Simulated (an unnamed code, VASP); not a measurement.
**AgBr (Bromargyrite): VASP beside the unnamed code**

Wanted: the spread between two codes on one cell, functional and k mesh.

Method: plane waves, with VASP 6.6.1 beside it; band structure at PBE0, in the unnamed code.

### 1. Set-up

Symmetry: Fm-3m, No. 225, cubic system. Conventional cell: a = 5.774 Å, b = 5.774 Å, c = 5.774 Å, α = 90.00°, β = 90.00°, γ = 90.00°. Nearest to Ag lie 6 Br at 2.89 Å. Nearest to Br lie 6 Ag at 2.89 Å. Farther neighbours and most contacts between anions are not listed.

### 2. The unnamed code: band structure, PBE0

The unnamed code runs on its default PAW (the set named soft_2) files.

Levels along a path test the potential and the projectors away from the mesh points.

The input, input.yaml:

```yaml
crystal:
  lattice:
    - [0.0, 2.88725, 2.88725]
    - [2.88725, 0.0, 2.88725]
    - [2.88725, 2.88725, 0.0]
  atoms:
    - { symbol: Ag, position: [0.0, 0.0, 0.0] }
    - { symbol: Br, position: [0.5, 0.5, 0.5] }
hamiltonian:
  xc: pbe0
  pseudopotentials: { kind: paw }
kpoints:
  mp_grid: { grid: [4, 4, 4] }
  band_path:
    path:
      - [0.0, 0.0, 0.0]
      - [0.5, 0.0, 0.5]
      - [0.5, 0.22222, 0.72222]
      - [0.40278, 0.34722, 0.75]
      - [0.125, 0.125, 0.25]
      - [0.27778, 0.27778, 0.27778]
      - [0.5, 0.5, 0.5]
      - [0.55556, 0.38889, 0.55556]
      - [0.58333, 0.25, 0.66667]
      - [0.5, 0.30556, 0.69444]
      - [0.48611, 0.48611, 0.52778]
      - [0.625, 0.25, 0.625]
      - [0.5, 0.0, 0.5]
    npoints: 1
scf:
  occupations: { method: gaussian, width: 0.03 }
  n_extra_bands: 7
output:
  forces: true
  stress: true
  eigenvalues: true
```

The run is started by

```sh
$ dft run input.yaml --threads 4 --pin off --max-ram 9216MiB --backend cpu --events-out ev --progress --plain --runs-dir out
```

Numbers of over 12 decimals in the logs are rounded to 6 here.

Output:

```text
Warning: output.stress: scf.convergence.dr2_threshold = 1e-7 eV (the SCF's general default) is looser than the 2e-10 eV advised for a printed stress (1e-10 eV for each atom of the cell: 2). What an SCF threshold leaves in a stress goes as its square root, and in the free energy as the threshold itself, and one threshold admits the most on a small cell: [figures from the program's tests cut] Set scf.convergence.dr2_threshold to 2e-10 eV or tighter. The threshold is an SCF's pass mark: one that does not reach it within its budget of iterations ends unconverged, or closes short of it on a stop that the run arms, and scf.convergence.dr2_threshold's page says what that costs each kind of run
Warning: output.stress: scf.exx.energy_threshold = 1e-6 eV is looser than the 2e-8 eV advised for a stress under a hybrid functional (1e-8 eV for each atom of the cell: 2). Every SCF of the exchange loop can meet its threshold on dr2 while the loop round them stops early: no threshold on dr2 bounds what that leaves in the stress. Set scf.exx.energy_threshold to 2e-8 eV or tighter. The threshold is the loop's pass mark: a loop that does not reach it within its budget of cycles ends unconverged, and scf.exx.energy_threshold's page has the law
scf.n_extra_bands = 7 over 13 filled bands (N_el = 26.0): the run solves 20 bands
Engine: dft, aarch64-unknown-linux-gnu
Pseudopotentials: kind: paw
Pseudopotential: Ag, paw, valence charge 19, recommended cutoff 420 eV (normal), Ag.paw
Pseudopotential: Br, paw, valence charge 7, recommended cutoff 420 eV (normal), Br.paw
Functional definition: PBE0
  parameter a = 0.25
  parameter kappa = 0.804
  parameter beta = 0.066725
  exchange = (1 - a)*pbe_x(kappa = kappa, mu = beta*pi^2/3) + a*exact_x
  correlation = pbe_c(beta = beta)
Crystal: 2 atoms, lattice volume = 48.137 Å³
Basis set: ecut = 420 eV, 941 PW (Γ), exchange–correlation on 60×60×60 points (8 copies of the dense FFT grid, shifted against one another)
Bands: 20, of which v1, the nominal top of the filled ones, is band 13 counted from 1 (12 counted from 0)
Symmetry: 48 space group operations
Space group: Fm-3m (ITA 225), of the structure as read, at distance tolerance 3.6e-5 Å
k-points: 8 of 64
Non-local potential: Ag, projectors of the file, l = 0: 3, l = 1: 2, l = 2: 2, l = 3: 1
Non-local potential: Br, projectors of the file, l = 0: 2, l = 1: 2, l = 2: 2
PAW form: soft (Blöchl's): semilocal exchange-correlation on the pseudo side does not see the compensation charge
PAW frozen core: Ag, regenerated for the run's functional, and the local potential with it (the file was generated under x = pbe(κ = 0.804, μ = 0.219515), c = pbe(β = 0.066725))
PAW frozen core: Br, regenerated for the run's functional, and the local potential with it (the file was generated under x = pbe(κ = 0.804, μ = 0.219515), c = pbe(β = 0.066725))
PAW one-centre angular grid: Ag, 590 points (default); XC on 64 Gauss nodes
PAW one-centre angular grid: Br, 110 points (default); XC on 64 Gauss nodes
Initial density: superposition of atomic densities (neutral atoms: chi_scale 0, normalization atom), corrected by the library's trained network
Initial wavefunctions: pseudopotential atomic-orbital guess
Functional: x = pbe(κ = 0.804, μ = 0.219515), c = pbe(β = 0.066725), warm-up for x = 0.75 pbe(κ = 0.804, μ = 0.219515) + 0.25 exact, c = pbe(β = 0.066725)
SCF iter   1: F=—  HF=-10374.332635 eV  |F-HF|=—  |Δ(HF+E_count)|=         —  Δρ=1.38e-3  dr2=6.85e-4  ethr=1.77e-3  ⟨swp⟩=10.0  Hψ=760  notcnv=0
preconditioner: auto → none  [insulator: Δε(μ)=0.655 eV  Ē_g=13.212 eV  σ=0.030 eV  W_gap=1.00  n_scr=14 (ndim 8)  ℏωp=22.7 eV  f_vac=0.025  D(μ)=0.00/eV (n_scr^D=0)]
iter 2 solved again at ethr=2.38e-7 eV; its pass at ethr=2.63e-6 eV (dr2=6.19e-5 eV) is discarded
SCF iter   2: F=—  HF=-10374.332773 eV  |F-HF|=—  |Δ(HF+E_count)|=   1.38e-4  Δρ=4.04e-4  dr2=6.19e-5  ethr=2.38e-7  ⟨swp⟩=2.2  Hψ=703  notcnv=0  defer=1
SCF iter   3: F=-10374.332782 eV  HF=-10374.332777 eV  |F-HF|=4.43e-6  |Δ(HF+E_count)|=   4.33e-6  Δρ=1.89e-4  dr2=1.05e-5  ethr=2.38e-7  ⟨swp⟩=3.0  Hψ=313  notcnv=0
SCF 1 stopped early in 3 iterations: F = -10374.332782 eV  dr2 = 1.05e-5
  greatest PAW one-centre occupation: 1.000 electrons in one spin orbital (limit 2), on the Ag atom at site 0 (counted from 0), in its partial waves of l = 0
Initial density: handed on by an earlier stage of this run
Initial wavefunctions: those handed on with the density
Functional: x = 0.75 pbe(κ = 0.804, μ = 0.219515) + 0.25 exact, c = pbe(β = 0.066725)
Frozen-core exchange: fock
SCF iter   1: F=—  HF=-10379.023100 eV  |F-HF|=—  |Δ(HF+E_count)|=         —  Δρ=8.29e-3  dr2=3.29e-2  ethr=4.03e-7  ⟨swp⟩=6.0  Hψ=754  notcnv=0
preconditioner: auto → none  [insulator: Δε(μ)=2.686 eV  Ē_g=16.016 eV  σ=0.030 eV  W_gap=1.00  n_scr=14 (ndim 8)  ℏωp=22.7 eV  f_vac=0.025  D(μ)=0.00/eV (n_scr^D=0)]
SCF iter   2: F=—  HF=-10379.014468 eV  |F-HF|=—  |Δ(HF+E_count)|=   8.63e-3  Δρ=3.39e-3  dr2=4.94e-3  ethr=4.03e-7  ⟨swp⟩=5.0  Hψ=517  notcnv=0
SCF iter   3: F=—  HF=-10379.025869 eV  |F-HF|=—  |Δ(HF+E_count)|=   1.14e-2  Δρ=2.17e-3  dr2=1.93e-3  ethr=4.03e-7  ⟨swp⟩=4.4  Hψ=467  notcnv=0
SCF iter   4: F=—  HF=-10379.025430 eV  |F-HF|=—  |Δ(HF+E_count)|=   4.39e-4  Δρ=7.64e-4  dr2=2.22e-4  ethr=4.03e-7  ⟨swp⟩=3.1  Hψ=366  notcnv=0
SCF iter   5: F=—  HF=-10379.025810 eV  |F-HF|=—  |Δ(HF+E_count)|=   3.80e-4  Δρ=4.18e-4  dr2=8.13e-5  ethr=4.03e-7  ⟨swp⟩=3.2  Hψ=331  notcnv=0
SCF iter   6: F=-10379.025788 eV  HF=-10379.025788 eV  |F-HF|=1.10e-7  |Δ(HF+E_count)|=   2.17e-5  Δρ=3.32e-5  dr2=1.38e-6  ethr=2.86e-7  ⟨swp⟩=3.0  Hψ=315  notcnv=0
SCF 2 stopped early in 6 iterations: F = -10379.025788 eV  dr2 = 1.38e-6
  greatest PAW one-centre occupation: 1.001 electrons in one spin orbital (limit 2), on the Ag atom at site 0 (counted from 0), in its partial waves of l = 1
hybrid outer 1: dexx = +1.449e-2 eV, tail = 2.69e-5 eV
Frozen-core exchange: fock
SCF iter   1: F=—  HF=-10379.026186 eV  |F-HF|=—  |Δ(HF+E_count)|=         —  Δρ=6.56e-5  dr2=7.86e-7  ethr=5.18e-7  ⟨swp⟩=4.8  Hψ=455  notcnv=0
preconditioner: auto → none  [insulator: Δε(μ)=2.717 eV  Ē_g=15.932 eV  σ=0.030 eV  W_gap=1.00  n_scr=14 (ndim 8)  ℏωp=22.7 eV  f_vac=0.028  D(μ)=0.00/eV (n_scr^D=0)]
SCF iter   2: F=—  HF=-10379.026186 eV  |F-HF|=—  |Δ(HF+E_count)|=   1.46e-7  Δρ=1.65e-5  dr2=9.82e-8  ethr=2.78e-9  ⟨swp⟩=3.0  Hψ=321  notcnv=0
SCF iter   3: F=—  HF=-10379.026186 eV  |F-HF|=—  |Δ(HF+E_count)|=   3.05e-7  Δρ=5.29e-6  dr2=2.05e-8  ethr=1.70e-10  ⟨swp⟩=3.5  Hψ=351  notcnv=0  defer=1
SCF iter   4: F=-10379.026186 eV  HF=-10379.026186 eV  |F-HF|=3.46e-10  |Δ(HF+E_count)|=   5.74e-9  Δρ=1.29e-6  dr2=2.06e-9  ethr=6.02e-11  ⟨swp⟩=3.0  Hψ=345  notcnv=0
SCF 3 converged in 4 iterations: F = -10379.026186 eV  dr2 = 2.06e-9
  Residual-converged pass: ⟨swp⟩=3.0  Hψ=289  notcnv=0  max |occ|·‖R‖ = 2.3e-6 eV (tolerance 2.4e-6 eV)  dr2=2.08e-9  dr2_onsite=7.80e-11  max |Δocc| = 0.0e0
hybrid outer 2: dexx = +6.466e-7 eV, tail = 2.55e-8 eV, Δε = 1.55e-3 eV (about 4.59e-5 eV left of the loop's levels)
NSCF: frozen V_eff on 13 k-points
hybrid SCF converged: 2 outer / 10 inner (+3 warm-up), last move |dexx| = 6.47e-7 eV, tail = 2.55e-8 eV
Stability not checked: this state was not tested for a lower state beside it, because the functional holds exact exchange (a hybrid, or Hartree-Fock), whose exchange loop this test does not read (fock_operator; see scf.lower_state_search)
Free energy (F): -10379.026186 eV
Frozen-core exchange: fock
Harris-Foulkes:  -10379.026186 eV  (|F-HF|=3.46e-10)
Internal energy: -10379.026186 eV  (E = F + TS)
E sigma→0 (E₀):  -10379.026186 eV
Fermi energy:    7.988921 eV
--- Per-component energies (eV) ---
  E_band       = -435.404186
  E_kinetic    = 662.653877
  E_local      = -3357.643324  (includes V_loc(G=0)·N_el)
  E_nonlocal   = 155.127116
  E_hartree    = 1472.187115
  E_xc         = -343.287577
  E_vxc        = -258.939607  (∫ρ·V_xc dr)
  E_exx        = -104.351050  (= α·E_x^exact, valence–valence)
  E_paw        = -6157.581200  (= ΣΔE_a)
  E_vpaw       = -372.274584  (= ΣTr[D̂ρ^β])
  E_aug_tail   = 0.000312  (compensation charges beyond the density's cutoff)
  E_ewald      = -2705.201259
  E_core_change = -0.930198  (= ΣΔE_core)
  E_smearing   = -0.000000  (= −TS)
  E_closure    = 0.000001  (closes the sum)
  Σ components = -10379.026186   (vs F -10379.026186, Δ=0.00e0)
--- Forces (eV/Å), atoms counted from 1 ---
  atom   1  Ag    -0.00000000    -0.00000000     0.00000000
  atom   2  Br     0.00000000    -0.00000000     0.00000000
  max |Σ_I F_I| component: 1.51e-30 eV/Å
--- Stress (GPa, compression-positive) ---
        1.298283      -0.000000      -0.000000
        0.000000       1.298283      -0.000000
       -0.000000       0.000000       1.298283
  P = ⅓ Tr σ = 1.2983 GPa (12.983 kbar)
--- Band table (eV; the first three rows and the last of 8) ---
  k-point 0: bands = [... 9 lower, 3.3143, 4.8616, 4.8616, 4.8616, 9.3474, 18.7000, 18.7000, 18.7000, ... 3 higher]
  k-point 1: bands = [... 9 lower, 3.4550, 4.0482, 5.8791, 5.8791, 11.5542, 15.9768, 17.0903, 17.0903, ... 3 higher]
  k-point 2: bands = [... 9 lower, 3.6053, 4.0994, 6.6298, 6.6298, 12.3476, 15.5855, 15.5855, 15.6952, ... 3 higher]
  k-point 7: bands = [... 9 lower, 3.7061, 4.0105, 4.0105, 5.0352, 12.5974, 16.0176, 16.3979, 16.3979, ... 3 higher]
```

It took 16 s on 4 threads of Arm Neoverse V1, shared host; peak memory 0.65 GiB.

### 3. VASP: band structure, PBE0

The same cell, functional, mesh and smearing now go to VASP, with its own data sets and cutoff.

Lines of VASP's logs that name or quote its potential files are left out.

The input, INCAR:

```
SYSTEM = AgBr
PREC = Accurate
ENCUT = 350
EDIFF = 1E-06
NELM = 100
ISMEAR = 0
SIGMA = 0.03
LREAL = .FALSE.
ALGO = Normal
LHFCALC = .TRUE.
AEXX = 0.25
GGA = PE
LASPH = .TRUE.
NBANDS = 15
PRECFOCK = Fast
HFRCUT = -1
LORBIT = 11
LWAVE = .FALSE.
LCHARG = .FALSE.
KPAR = 4
```

The input, POSCAR:

```
AgBr
1.0
    0.0000000000      2.8872500000      2.8872500000
    2.8872500000      0.0000000000      2.8872500000
    2.8872500000      2.8872500000      0.0000000000
Ag Br
1 1
Direct
    0.0000000000      0.0000000000      0.0000000000
    0.5000000000      0.5000000000      0.5000000000
```

The input, KPOINTS:

```
Automatic mesh
0
Gamma
4 4 4
0 0 0
```

The input, KPOINTS_OPT:

```
Line mode
10
Line-mode
Reciprocal
  0.00000000   0.00000000   0.00000000 GAMMA
  0.50000000   0.00000000   0.50000000 X

  0.50000000   0.00000000   0.50000000 X
  0.50000000   0.25000000   0.75000000 W

  0.50000000   0.25000000   0.75000000 W
  0.37500000   0.37500000   0.75000000 K

  0.37500000   0.37500000   0.75000000 K
  0.00000000   0.00000000   0.00000000 GAMMA

  0.00000000   0.00000000   0.00000000 GAMMA
  0.50000000   0.50000000   0.50000000 L

  0.50000000   0.50000000   0.50000000 L
  0.62500000   0.25000000   0.62500000 U

  0.62500000   0.25000000   0.62500000 U
  0.50000000   0.25000000   0.75000000 W

  0.50000000   0.25000000   0.75000000 W
  0.50000000   0.50000000   0.50000000 L

  0.50000000   0.50000000   0.50000000 L
  0.37500000   0.37500000   0.75000000 K

  0.62500000   0.25000000   0.62500000 U
  0.50000000   0.00000000   0.50000000 X
```

PAW data sets: Ag and Br (PBE family, release 64).

The run is started by

```sh
$ mpirun -np 4 vasp_std
```

Output:

```text
[banner, memory and clock lines left out]
running    4 mpi-ranks, on    1 nodes
 distrk:  each k-point on    1 cores,    4 groups
 distr:  one band on    1 cores,    1 groups

 POSCAR found type information on POSCAR AgBr
 POSCAR found :  2 types and       2 ions
 LDA part: xc-table for (Slater+PW92), standard interpolation
 found WAVECAR, reading the header
 POSCAR, INCAR and KPOINTS ok, starting setup
 FFT: planning ... GRIDC
 FFT: planning ... GRID_SOFT
 FFT: planning ... GRID
 HFRCUT set to (new)   9.026613
 reading WAVECAR
 the WAVECAR file was read successfully
 initial charge from wavefunction
 entering main loop
       N       E                     dE             d eps       ncg     rms          rms(c)
DAV:   1    -0.664269161351E+01   -0.66427E+01   -0.11476E+00   240   0.121E+01    0.266E+00
DAV:   2    -0.662583873358E+01    0.16853E-01   -0.13045E-01   240   0.470E+00    0.148E+00
DAV:   3    -0.661924235272E+01    0.65964E-02   -0.32397E-02   261   0.211E+00    0.878E-01
DAV:   4    -0.661899231390E+01    0.25004E-03   -0.27689E-03   240   0.448E-01    0.530E-01
DAV:   5    -0.661886093872E+01    0.13138E-03   -0.26688E-04   247   0.163E-01    0.312E-01
DAV:   6    -0.661884315641E+01    0.17782E-04   -0.96098E-05   261   0.779E-02    0.190E-01
DAV:   7    -0.661883548197E+01    0.76744E-05   -0.79235E-06   261   0.234E-02    0.114E-01
DAV:   8    -0.661883206715E+01    0.34148E-05   -0.23895E-06   268   0.140E-02    0.669E-02
DAV:   9    -0.661883124149E+01    0.82565E-06   -0.11984E-06   253   0.939E-03
   1 F= -.66188312E+01 E0= -.66188312E+01  d E =-.108513E-16
 Start KPOINTS_OPT (optional k-point list driver)
k-point batch [1-8\100]
       N       E                     dE             ncg
DAV:   1     0.583693673823E+03   -0.11315E+04      248
DAV:   2    -0.274436418958E+03   -0.85813E+03      261
DAV:   3    -0.318818203194E+03   -0.44382E+02      296
DAV:   4    -0.319323341581E+03   -0.50514E+00      338
DAV:   5    -0.319325630734E+03   -0.22892E-02      310
DAV:   6    -0.319325648339E+03   -0.17605E-04      296
DAV:   7    -0.319325648544E+03   -0.20487E-06      218
[...]
k-point batch [97-100\100]
       N       E                     dE             ncg
DAV:   1     0.237862784911E+04   -0.21543E+04      144
DAV:   2     0.200231515835E+04   -0.37631E+03      162
DAV:   3     0.198818135286E+04   -0.14134E+02      120
DAV:   4     0.198803575303E+04   -0.14560E+00      176
DAV:   5     0.198803508126E+04   -0.67178E-03      148
DAV:   6     0.198803507599E+04   -0.52651E-05      148
DAV:   7     0.198803507593E+04   -0.61889E-07       95
```

Parts of OUTCAR (step 3):

```text
ion  position               nearest neighbor table
   1  0.000  0.000  0.000-   2 2.89   2 2.89   2 2.89   2 2.89   2 2.89   2 2.89
   2  0.500  0.500  0.500-   1 2.89   1 2.89   1 2.89   1 2.89   1 2.89   1 2.89

  LATTYP: Found a face centered cubic cell.
 ALAT       =     5.7745000000

 Subroutine GETGRP returns: Found 48 space group operations
 (whereof 48 operations were pure point group operations)

The static configuration has the point symmetry O_h .

 Found      8 irreducible k-points:

   k-points           NKPTS =      8   k-points in BZ     NKDIM =     64   number of bands    NBANDS=     15

   dimension x,y,z NGX =    28 NGY =   28 NGZ =   28
   dimension x,y,z NGXF=    56 NGYF=   56 NGZF=   56

   ENCUT  =  350.0 eV  25.72 Ry    5.07 a.u.   6.23  6.23  6.23*2*pi/ulx,y,z

   NELECT =      18.0000    total number of electrons

 k-points in reciprocal lattice and weights: Automatic mesh
   0.00000000  0.00000000  0.00000000       0.016
   0.25000000  0.00000000  0.00000000       0.125
   0.50000000  0.00000000  0.00000000       0.062
   0.25000000  0.25000000  0.00000000       0.094
   0.50000000  0.25000000  0.00000000       0.375
  -0.25000000  0.25000000  0.00000000       0.188
   0.50000000  0.50000000  0.00000000       0.047
  -0.25000000  0.50000000  0.25000000       0.094

  exchange ACFDT corr.  =         0.00000000  see jH, gK, PRB 81, 115126

 average (electrostatic) potential at core
       1 -67.1719       2 -58.0229

 E-fermi :   2.2870

 k-point     1 :       0.0000    0.0000    0.0000
  band No.  band energies     occupation
    ...
      5      -1.1695      2.00000
      6      -1.1695      2.00000
      7       0.3372      2.00000
      8       0.3372      2.00000
      9       0.3372      2.00000
     10       4.8234      0.00000
     11      14.1760      0.00000
     12      14.1760      0.00000
     13      14.1760      0.00000
     14      15.2965      0.00000
    ...

 k-point     2 :       0.2500    0.0000    0.0000
  band No.  band energies     occupation
    ...
      5      -1.0276      2.00000
      6      -1.0275      2.00000
      7      -0.4508      2.00000
      8       1.3656      2.00000
      9       1.3656      2.00000
     10       7.0226      0.00000
     11      11.4592      0.00000
     12      12.5701      0.00000
     13      12.5701      0.00000
     14      15.5301      0.00000
    ...

 k-point     3 :       0.5000    0.0000    0.0000
  band No.  band energies     occupation
    ...
      5      -0.8768      2.00000
      6      -0.8767      2.00000
      7      -0.3905      2.00000
      8       2.1149      2.00000
      9       2.1150      2.00000
     10       7.8303      0.00000
     11      11.0699      0.00000
     12      11.0699      0.00000
     13      11.1757      0.00000
     14      16.5104      0.00000
    ...

  energy-cutoff  :      350.00
  volume of cell :       48.14
      direct lattice vectors                 reciprocal lattice vectors
     0.000000000  2.887250000  2.887250000    -0.173175167  0.173175167  0.173175167
     2.887250000  0.000000000  2.887250000     0.173175167 -0.173175167  0.173175167
     2.887250000  2.887250000  0.000000000     0.173175167  0.173175167 -0.173175167

 POSITION                                       TOTAL-FORCE (eV/Angst)
 -----------------------------------------------------------------------------------
      0.00000      0.00000      0.00000         0.000000     -0.000000      0.000000
      2.88725      2.88725      2.88725        -0.000000      0.000000     -0.000000
 -----------------------------------------------------------------------------------
    total drift:                                0.000000     -0.000000      0.000000

  FREE ENERGIE OF THE ION-ELECTRON SYSTEM (eV)
  ---------------------------------------------------
  free  energy   TOTEN  =        -6.6188312415 eV

  energy  without entropy=       -6.6188312415  energy(sigma->0) =       -6.61883124

 total charge
# of ion       s       p       d       tot
------------------------------------------
    1        0.196   0.137   9.419   9.752
    2        1.604   3.257   0.020   4.881
--------------------------------------------------
tot          1.799   3.394   9.439  14.632

[... 3 further parts left out ...]
```

The k-mesh is coarse for unscreened exact exchange, which converges slowly with it.

### 4. Side by side

Known differences besides the PAW data sets themselves: exact exchange at q = 0 is treated differently, which shows on coarse meshes; VASP keeps PBE cores, the unnamed code makes them for the functional; the data sets hold 26 valence electrons in the unnamed code (default PAW (the set named soft_2) files) and 18 in VASP; the cutoff is 420 eV in the unnamed code and 350 eV in VASP; VASP takes a coarser grid for exact exchange (PRECFOCK = Fast). Total energies have different zeros and are not compared.

Both answers:

```tsv
quantity	unnamed code	VASP	difference
gap over the path points (eV)	2.718	2.708	+0.009
```

Levels at points of the path, from each program's valence-band top (eV; 4 filled, then empty):

```tsv
k (reciprocal lattice)	unnamed code	VASP
0.000 0.000 0.000	-3.32 -1.77 -1.77 -1.77 2.72 12.07 12.07	-3.28 -1.78 -1.78 -1.78 2.71 12.06 12.06
0.500 0.000 0.500	-2.92 -2.84 -2.73 -2.73 3.79 9.00 11.30	-2.89 -2.81 -2.74 -2.74 3.79 9.01 11.30
0.500 0.222 0.722	-2.92 -2.65 -2.60 -1.61 5.85 9.54 9.58	-2.89 -2.63 -2.58 -1.59 5.84 9.53 9.58
0.403 0.347 0.750	-2.97 -2.64 -2.34 -1.33 5.24 8.93 10.36	-2.94 -2.61 -2.32 -1.32 5.23 8.93 10.36
0.125 0.125 0.250	-3.20 -2.24 -1.77 -0.72 4.53 10.11 10.23	-3.16 -2.23 -1.77 -0.72 4.51 10.11 10.23
0.278 0.278 0.278	-3.15 -2.59 -0.61 -0.61 5.18 9.16 10.17	-3.12 -2.57 -0.61 -0.61 5.16 9.16 10.17
0.500 0.500 0.500	-3.02 -2.53 0.00 0.00 5.72 8.96 8.96	-2.99 -2.50 0.00 0.00 5.72 8.96 8.96
0.556 0.389 0.556	-3.02 -2.56 -0.92 -0.35 6.56 7.39 9.67	-2.98 -2.54 -0.91 -0.35 6.55 7.38 9.66
0.583 0.250 0.667	-2.96 -2.64 -2.36 -1.37 5.34 8.96 10.31	-2.93 -2.61 -2.35 -1.36 5.34 8.96 10.31
0.500 0.306 0.694	-2.97 -2.61 -2.24 -1.31 6.11 8.56 9.86	-2.94 -2.59 -2.23 -1.30 6.11 8.55 9.86
```

Among the levels compared (up to four filled and three empty ones at each point), filled levels agree within 33 meV and empty ones within 21 meV.

### 5. Outcome

- difference in gap over the path points (band structure, PBE0): 0.0092 eV

In words: The difference in gap over the path points is 0.0092 eV (band structure, PBE0), within the 0.08 eV picked in this series as the mark of a large difference. Differences of this kind measure data sets and numerical settings, not the functional's error against experiment.

[Lines on the potential files, build, host, timing and source positions are cut from VASP's logs without a mark.]

[Logs are printed without paths, hosts, clocks, repeated set-up lines and the standing remarks that a program may print on its own settings, such as how far it seeks lower states.]

[Hosts, paths, dates, database ids (printed as entryN), source tags and the programs' standing remarks are cut or masked in the printed files.]
